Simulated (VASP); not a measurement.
# Si2Ni (R3m) in VASP: a series of runs, part 2 of 2

VASP 6.6.1. Earlier steps stand in the parts before.

### Step 4. Xc static, PW91, collinear spin, ferromagnetic start

POSCAR.step1

```
Si2Ni
1.0
    0.0000000000      2.7297641168      2.7297641168
    2.7297641168      0.0000000000      2.7297641168
    2.7297641168      2.7297641168      0.0000000000
Ni Si
1 2
Direct
    0.0000000000      0.0000000000      0.0000000000
    0.7500000000      0.7500000000      0.7500000000
    0.2500000000      0.2500000000      0.2500000000
```

POSCAR.step2

```
Si2Ni
1.0
    0.0000000000      2.7030000000      2.7030000000
    2.7030000000      0.0000000000      2.7030000000
    2.7030000000      2.7030000000      0.0000000000
Ni Si
1 2
Direct
    0.0000000000      0.0000000000      0.0000000000
    0.7500000000      0.7500000000      0.7500000000
    0.2553399000      0.2553399000      0.2553399000
```

INCAR

```
  PREC = Accurate
  ENCUT = 520
  EDIFF = 1E-7
  ISMEAR = 0
  SIGMA = 0.02
  LREAL = False
  LASPH = True
  GGA_COMPAT = False
  ALGO = Normal
  NELM = 150
  ISIF = 2
  LWAVE = False
  LCHARG = False
  ISPIN = 2
  MAGMOM = 1 0 0
  LORBIT = 11
  LMAXMIX = 4
  GGA = 91
  VOSKOWN = 0
  NBANDS = 20
  KPAR = 4
```

KPOINTS

```
k-points
0
Gamma
  10 10 10
```

Potentials or basis: VASP PAW PBE potentials, release 64 (Ni, Si).

Started as:

```bash
> cat potpaw_PBE.64/Ni/POTCAR potpaw_PBE.64/Si/POTCAR > POTCAR
> cp POSCAR.step1 POSCAR
> mpirun -np 4 vasp_std > vasp.out
> rm WAVECAR CHG
> cp POSCAR.step2 POSCAR
> mpirun -np 4 vasp_std > vasp.out
```

OUTCAR:

```text
PREC = Accurate
   ENCUT = 520
   EDIFF = 1E-7
   ISMEAR = 0
   LREAL = False
   LASPH = True
   NELM = 150
   ISIF = 2
   ISPIN = 2
   LORBIT = 11
   GGA = 91

 ion  position               nearest neighbor table
   1  0.000  0.000  0.000-   3 2.32   3 2.32   3 2.32   2 2.34   2 2.34   2 2.34   2 2.34   3 2.39

   2  0.750  0.750  0.750-   1 2.34   1 2.34   1 2.34   1 2.34   3 2.67   3 2.67   3 2.67   3 2.73
                             3 2.73   3 2.73
   3  0.255  0.255  0.255-   1 2.32   1 2.32   1 2.32   1 2.39   2 2.67   2 2.67   2 2.67   2 2.73
                             2 2.73   2 2.73

  LATTYP: Found a face centered cubic cell.
 ALAT       =     5.4060000000

  Lattice vectors:

 A1 = (   0.0000000000,   2.7030000000,   2.7030000000)
 A2 = (   2.7030000000,   0.0000000000,   2.7030000000)
 A3 = (   2.7030000000,   2.7030000000,   0.0000000000)

Analysis of symmetry for initial positions (statically):
=====================================================================
 Subroutine PRICEL returns:
 Original cell was already a primitive cell.

 Routine SETGRP: Setting up the symmetry group for a
 face centered cubic supercell.

 Subroutine GETGRP returns: Found  6 space group operations
 (whereof  6 operations were pure point group operations)
 out of a pool of 48 trial point group operations.

The static configuration has the point symmetry C_3v.

Analysis of symmetry for dynamics (positions and initial velocities):
=====================================================================
 Subroutine PRICEL returns:
 Original cell was already a primitive cell.

 Routine SETGRP: Setting up the symmetry group for a
 face centered cubic supercell.

 Subroutine GETGRP returns: Found  6 space group operations
 (whereof  6 operations were pure point group operations)
 out of a pool of 48 trial point group operations.

The dynamic configuration has the point symmetry C_3v.

Analysis of structural, dynamic, and magnetic symmetry:
=====================================================================
 Subroutine PRICEL returns:
 Original cell was already a primitive cell.

 Routine SETGRP: Setting up the symmetry group for a
 face centered cubic supercell.

 Subroutine GETGRP returns: Found  6 space group operations
 (whereof  6 operations were pure point group operations)
 out of a pool of 48 trial point group operations.

The overall configuration has the point symmetry C_3v.

 Subroutine INISYM returns: Found  6 space group operations
 (whereof  6 operations are pure point group operations),
 and found     1 'primitive' translations

----------------------------------------------------------------------------------------

                                     Primitive cell

  volume of cell :      39.4974

  direct lattice vectors                    reciprocal lattice vectors
     0.000000000  2.703000000  2.703000000    -0.184979652  0.184979652  0.184979652
     2.703000000  0.000000000  2.703000000     0.184979652 -0.184979652  0.184979652
     2.703000000  2.703000000  0.000000000     0.184979652  0.184979652 -0.184979652

  length of vectors
     3.822619259  3.822619259  3.822619259     0.320394156  0.320394156  0.320394156

  position of ions in fractional coordinates (direct lattice)
     0.000000000  0.000000000  0.000000000
     0.750000000  0.750000000  0.750000000
[... 76 lines left out ...]
   LASPH  =      T    aspherical Exc in radial PAW
   ENCUT  =  520.0 eV  38.22 Ry    6.18 a.u.   7.11  7.11  7.11*2*pi/ulx,y,z
   NELM   =    150;   NELMIN=  2; NELMDL= -5     # of ELM steps
   EDIFF  = 0.1E-06   stopping-criterion for ELM
   LREAL  =      F    real-space projection
   EDIFFG = 0.1E-05   stopping-criterion for IOM
   NSW    =      0    number of steps for IOM
   IBRION =     -1    ionic relax: 0-MD 1-quasi-New 2-CG
   NFREE  =      0    steps in history (QN), initial steepest desc. (CG)
   ISIF   =      2    stress and relaxation
   ISYM   =      2    0-nonsym 1-usesym 2-fastsym
   POTIM  = 0.5000    time-step for ionic-motion
   TEBEG  =    0.0;   TEEND  =   0.0 temperature during run

   SCALEE = 1.0000    scale energy and forces
   PSTRESS=    0.0 pullay stress
   NELECT =      18.0000    total number of electrons
   NUPDOWN=      -1.0000    fix difference up-down
   EMIN   =  10.00;   EMAX   =-10.00  energy-range for DOS
   EFERMI =   0.00;   METHOD = LEGACY
   ISMEAR =     0;   SIGMA  =   0.02  broadening in eV -4-tet -1-fermi 0-gaus
   EFERMI_NEDOS =   21; number of points for ismear=-14 and -15
   IALGO  =     38    algorithm
   IMIX   =      4    mixing-type and parameters
     AMIX     =   0.40;   BMIX     =  1.00
     AMIX_MAG =   1.60;   BMIX_MAG =  1.00
  volume/ion in A,a.u.               =      13.17        88.85
  Fermi-wavevector in a.u.,A,eV,Ry     =   1.259823  2.380721 21.594550  1.587155
  Thomas-Fermi vector in A             =   2.393364
   LORBIT       =     11    0 simple, 1 ext, 2 COOP (PROOUT), +10 PAW based schemes
   GGA     = 91    functional components
   LHFCALC =     F    Hartree Fock is set to
   AEXX    =    0.0000 exact exchange contribution
   IVDW    =     0    specifies the selected vdW correction
   LEPSILON=     F    determine dielectric tensor
   LRPA    =     F    only Hartree local field effects (RPA)

   CSHIFT  =0.1000    complex shift for real part using Kramers Kronig

   OMEGAMAX=  -1.0    maximum frequency
 spin polarized calculation
 Gauss-broadening in eV      SIGMA  =   0.02
  energy-cutoff  :      520.00
  volume of cell :       39.50
 maximum number of plane-waves:      1090
   NGX = 15   NGY = 15   NGZ = 15

 number of electron      17.9999999 magnetization       0.0000222

 number of electron      17.9999999 magnetization      -0.0000045

 Free energy of the ion-electron system (eV)
  ---------------------------------------------------
  ext. energy  EPLUGINS =         0.00000000
  ---------------------------------------------------
  free energy    TOTEN  =       -17.25323434 eV

  energy without entropy =      -17.25288469  energy(sigma->0) =      -17.25305952

 E-fermi :  10.4099     XC(G=0): -11.5898

 val. band max:       10.4007688764   @ k =   0.1000   0.1000  -0.1000
 cond. band min:      10.4119030751   @ k =  -0.4000   0.5000   0.1000
 fundamental gap:      0.0111341987
 Fermi energy:        10.4098952195

 spin component 1

 k-point     1 :       0.0000    0.0000    0.0000
  band No.  band energies     occupation
      1      -3.4107      1.00000
      2       5.1855      1.00000
      3       5.1855      1.00000
      4       5.2461      1.00000
      5       6.8926      1.00000
      6       6.8926      1.00000
[... 541 lines left out ...]
     19      23.7987      0.00000
     20      25.5160      0.00000

 [... further k-points ...]

 spin component 2

 k-point     1 :       0.0000    0.0000    0.0000
  band No.  band energies     occupation
      1      -3.4107      1.00000
      2       5.1854      1.00000
      3       5.1855      1.00000
      4       5.2461      1.00000
      5       6.8926      1.00000
      6       6.8926      1.00000
[... 541 lines left out ...]
     19      23.7987      0.00000
     20      25.5160      0.00000

 [... further k-points ...]
[... 5 lines left out ...]
  --------------------------------------------------------------------------------------
  -------------------------------------------------------------------------------------
  Total        1.0048905      1.0048905      1.0048905     -0.1893872     -0.1893872     -0.1893872
  in kB       40.7625352     40.7625352     40.7625352     -7.6823319     -7.6823319     -7.6823319
  external PRESSURE =      40.7625352 kB  Pullay stress =       0.0000000 kB

 VOLUME and BASIS-vectors are now :
 -----------------------------------------------------------------------------
  energy-cutoff  :      520.00
  volume of cell :       39.50
      direct lattice vectors                 reciprocal lattice vectors
     0.000000000  2.703000000  2.703000000    -0.184979652  0.184979652  0.184979652
     2.703000000  0.000000000  2.703000000     0.184979652 -0.184979652  0.184979652
     2.703000000  2.703000000  0.000000000     0.184979652  0.184979652 -0.184979652

 POSITION                                       TOTAL-FORCE (eV/Angst)
 -----------------------------------------------------------------------------------
      0.00000      0.00000      0.00000         0.130741      0.130741      0.130741
      4.05450      4.05450      4.05450         0.095514      0.095514      0.095514
      1.38037      1.38037      1.38037        -0.226254     -0.226254     -0.226254
 -----------------------------------------------------------------------------------
    total drift:                                0.000036      0.000036      0.000036

  FREE ENERGIE OF THE ION-ELECTRON SYSTEM (eV)
  ---------------------------------------------------
  free  energy   TOTEN  =       -17.2532343437 eV

  energy  without entropy=      -17.2528846939  energy(sigma->0) =      -17.25305952

 total charge

# of ion       s       p       d       tot
------------------------------------------
    1        0.560   0.801   8.458   9.819
    2        0.743   0.848   0.000   1.591
    3        0.743   0.848   0.000   1.591
--------------------------------------------------
tot          2.047   2.497   8.458  13.002

 magnetization (x)

# of ion       s       p       d       tot
------------------------------------------
    1       -0.000  -0.000  -0.000  -0.000
    2       -0.000  -0.000   0.000  -0.000
    3       -0.000  -0.000   0.000  -0.000
--------------------------------------------------
tot         -0.000  -0.000  -0.000  -0.000
```

Wall time 1.8 min (4 MPI ranks of Intel Xeon Platinum 8259CL at 2.50GHz (Skylake/Cascade Lake), shared host); peak memory 0.26 GiB.

Results:

```
Free energy                                           : -17.2532 eV
Pressure                                              : 4.1 GPa
Largest force                                         : 0.392 eV/Å
Band gap on the k mesh                                : none (metal or under the smearing width)
Net moment                                            : 0.00 μB per cell
Valence electrons inside the program's atomic spheres : Ni 9.82; Si 1.59
```

Forces on the atoms (eV/Å):
```
Ni   0.131  0.131  0.131
Si   0.096  0.096  0.096
Si  -0.226 -0.226 -0.226
```

Stress tensor (GPa, compression positive):
```
 4.08 -0.77 -0.77
-0.77  4.08 -0.77
-0.77 -0.77  4.08
```

Levels at points of the mesh, in eV from the Fermi level:
Spin up:
| k point | band 5 | band 6 | band 7 | band 8 | band 9 | band 10 | band 11 | band 12 | band 13 | band 14 |
| --- | --- | --- | --- | --- | --- | --- | --- | --- | --- | --- |
| (0.00, 0.00, 0.00) | -3.52 | -3.52 | -0.32 | 1.69 | 1.71 | 1.71 | 2.24 | 2.24 | 2.48 | 4.59 |
| (0.50, 0.00, 0.00) | -3.75 | -3.36 | -3.32 | -1.59 | -1.30 | 1.70 | 1.88 | 1.94 | 2.60 | 9.23 |
| (0.50, 0.50, 0.50) | -3.61 | -3.31 | -3.31 | -1.34 | -1.34 | 1.70 | 1.77 | 1.77 | 2.63 | 9.14 |
| (0.50, 0.50, 0.00) | -4.49 | -3.63 | -3.61 | -3.41 | -3.12 | -0.43 | 1.44 | 7.78 | 8.28 | 8.31 |
Spin down:
| k point | band 5 | band 6 | band 7 | band 8 | band 9 | band 10 | band 11 | band 12 | band 13 | band 14 |
| --- | --- | --- | --- | --- | --- | --- | --- | --- | --- | --- |
| (0.00, 0.00, 0.00) | -3.52 | -3.52 | -0.32 | 1.69 | 1.71 | 1.71 | 2.24 | 2.24 | 2.47 | 4.59 |
| (0.50, 0.00, 0.00) | -3.75 | -3.36 | -3.32 | -1.59 | -1.30 | 1.70 | 1.88 | 1.94 | 2.60 | 9.23 |
| (0.50, 0.50, 0.50) | -3.61 | -3.31 | -3.31 | -1.34 | -1.34 | 1.70 | 1.77 | 1.77 | 2.63 | 9.14 |
| (0.50, 0.50, 0.00) | -4.49 | -3.63 | -3.61 | -3.41 | -3.12 | -0.43 | 1.44 | 7.78 | 8.28 | 8.31 |

Caveat: the PAW data sets were made with another functional, which shifts forces and pressure a little.
